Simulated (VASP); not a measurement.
# Settings for MnCo: energy along a vibration (SMASS = -2)

MnCo, atoms displaced along the mode, 2 atoms in the cell. LDA, energy along a line of displacements; PAW potentials Co, Mn_pv (LDA set). VASP 6.6.1.

Wanted: harmonic frequency within 1 %.

Mode: optical mode at Gamma along [111].

POSCAR of the starting run:
```
MnCo
1.0
    2.8536000000      0.0000000000      0.0000000000
    0.0000000000      2.8536000000      0.0000000000
    0.0000000000      0.0000000000      2.8536000000
Co Mn
1 1
Direct
    0.4921910002      0.4921910002      0.4921910002
    0.0083768782      0.0083768782      0.0083768782

    0.0055709405   0.0055709405   0.0055709405
   -0.0059760649  -0.0059760649  -0.0059760649
```

The series start from k mesh: 7 × 7 × 7; Cutoff (eV): 360; Step along the mode (Å): 0.02; Electronic threshold (eV): 1e-7; Smearing width (eV): 0.15; Precision and projection: Accurate, reciprocal space. Each series keeps the choices made before it, and each single choice may use up half of a tolerance.

## k mesh

| k mesh | Harmonic frequency (THz) | Time (s) |
|---|---|---|
| 3 × 3 × 3 | 7.026 | 12 |
| 4 × 4 × 4 | 7.006 | 24 |
| 5 × 5 × 5 | 6.781 | 35 |
| 7 × 7 × 7 | 6.735 | 89 |
| 8 × 8 × 8 | 6.737 | 132 |
| 11 × 11 × 11 | 6.945 | 310 |
| 13 × 13 × 13 (reference) | 7.035 | 490 |

Chosen: 13 × 13 × 13; the next looser run already misses, so convergence isn't shown beyond this value.

## Cutoff (eV)

| Cutoff (eV) | Harmonic frequency (THz) | Time (s) |
|---|---|---|
| 190 | 5.449 | 151 |
| 230 | 6.813 | 163 |
| 270 | 6.972 | 221 |
| 320 | 7.052 | 525 |
| 360 | 7.035 | 490 |
| 410 (reference) | 7.033 | 755 |

Chosen: 320, the loosest value from which every tighter one stays within half of the tolerance.

## Step along the mode (Å)

| Step along the mode (Å) | Harmonic frequency (THz) | Time (s) |
|---|---|---|
| 0.08 | 7.006 | 716 |
| 0.04 | 7.046 | 574 |
| 0.02 | 7.052 | 525 |
| 0.01 (reference) | 7.07 | 406 |

Chosen: 0.04.

## Electronic threshold (eV)

| Electronic threshold (eV) | Harmonic frequency (THz) | Time (s) |
|---|---|---|
| 0.001 | 7.033 | 321 |
| 0.0001 | 7.046 | 356 |
| 1e-5 | 7.046 | 390 |
| 1e-6 | 7.046 | 430 |
| 1e-7 | 7.046 | 574 |
| 1e-8 (reference) | 7.046 | 627 |

Chosen: 0.001.

## All choices together

| Input | Harmonic frequency (THz) | Time (s) |
|---|---|---|
| defaults on a coarse mesh (naive) | 6.925 | 5.2 |
| chosen settings | 7.033 | 321 |
| reference settings throughout | 7.061 | 616 |

The chosen settings stay within the tolerance of the reference run, but the reference itself isn't shown to be converged in: k mesh, Smearing width (eV).

## The input

INCAR:
```
SYSTEM = MnCo
GGA = CA ; PREC = Accurate
ENCUT = 320 ; EDIFF = 0.001
ALGO = Normal ; LREAL = .False.
LASPH = .True. ; ISMEAR = 1
SIGMA = 0.15 ; ISYM = 0
LWAVE = .False. ; LCHARG = .False.
IBRION = 0 ; SMASS = -2
POTIM = 1 ; NSW = 9
NELMIN = 4 ; KPAR = 2
ISPIN = 2 ; MAGMOM = 2 4
```

KPOINTS:
```
Automatic mesh
0
Gamma
  13 13 13
  0 0 0
```

POSCAR:
```
MnCo
1.0
    2.8536000000      0.0000000000      0.0000000000
    0.0000000000      2.8536000000      0.0000000000
    0.0000000000      0.0000000000      2.8536000000
Co Mn
1 1
Direct
    0.4843820003      0.4843820003      0.4843820003
    0.0167537564      0.0167537564      0.0167537564

    0.0111418810   0.0111418810   0.0111418810
   -0.0119521298  -0.0119521298  -0.0119521298
```

Commands:
```
cat potpaw_LDA.64/Co/POTCAR potpaw_LDA.64/Mn_pv/POTCAR > POTCAR
mpirun -np 2 vasp_std > vasp.out
```

The chosen input took VASP 6.6.1 321 s on 2 cores (Intel Xeon Platinum 8488C (Sapphire Rapids)), a shared host.

## An input that fails: electronic threshold far too loose

It runs to its end, but against the starting run it is off by 124 % in the harmonic frequency.

Changed tags against the starting input:
```
- EDIFF = 1e-07
- NELMIN = 4
+ EDIFF = 0.1
```
